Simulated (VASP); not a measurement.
A run of VASP 6.6.1 is set up as follows.

File INCAR:

```
SYSTEM = SnF4
PREC = Accurate ; ENCUT = 520
EDIFF = 1E-6 ; ISMEAR = 0
SIGMA = 0.05 ; LREAL = .False.
LASPH = .True. ; NELM = 60
ALGO = Normal ; ISIF = 2
LWAVE = .False. ; LCHARG = .False.
GGA = PS ; NBANDS = 29
```

KPOINTS

```
regular mesh
0
Gamma
  8 8 8
  0 0 0
```

POSCAR

```
SnF4
1.0
   -1.9440000000      1.9440000000      3.6478000000
    1.9440000000     -1.9440000000      3.6478000000
    1.9440000000      1.9440000000     -3.6478000000
Sn F
1 4
Direct
    0.0000000000      0.0000000000      0.0000000000
    0.2370000000      0.2370000000      0.0000000000
    0.7630000000      0.7630000000      0.0000000000
    0.5000000000      0.0000000000      0.5000000000
    0.0000000000      0.5000000000      0.5000000000
```

Potentials or basis: VASP PAW PBE potentials, release 64 (Sn_d, F).

Command:

```console
$ cat potpaw_PBE.64/Sn_d/POTCAR potpaw_PBE.64/F/POTCAR > POTCAR
$ mpirun -np 1 vasp_std > vasp.out
```

(1) What does it give for the largest force?

(2) What does it give for the pressure?

(3) Predict the band gap on the k mesh.

Results:

(1) 6.677 eV/Å.

(2) 42.7 GPa.

(3) 5.56 eV, indirect (least direct gap 5.93 eV).

Caveat: the cell differs from its parent crystal (strain -0.040 along x and y, -0.080 along z); the PAW data sets were made with another functional, which shifts forces and pressure a little; spin-orbit coupling is left out, which moves the levels of the heavy elements.

The PBEsol single point behind this (5 atoms in its input) took 1.8 min on one MPI rank of Intel Xeon 6975P-C. The host was shared with other jobs, which can slow a run.
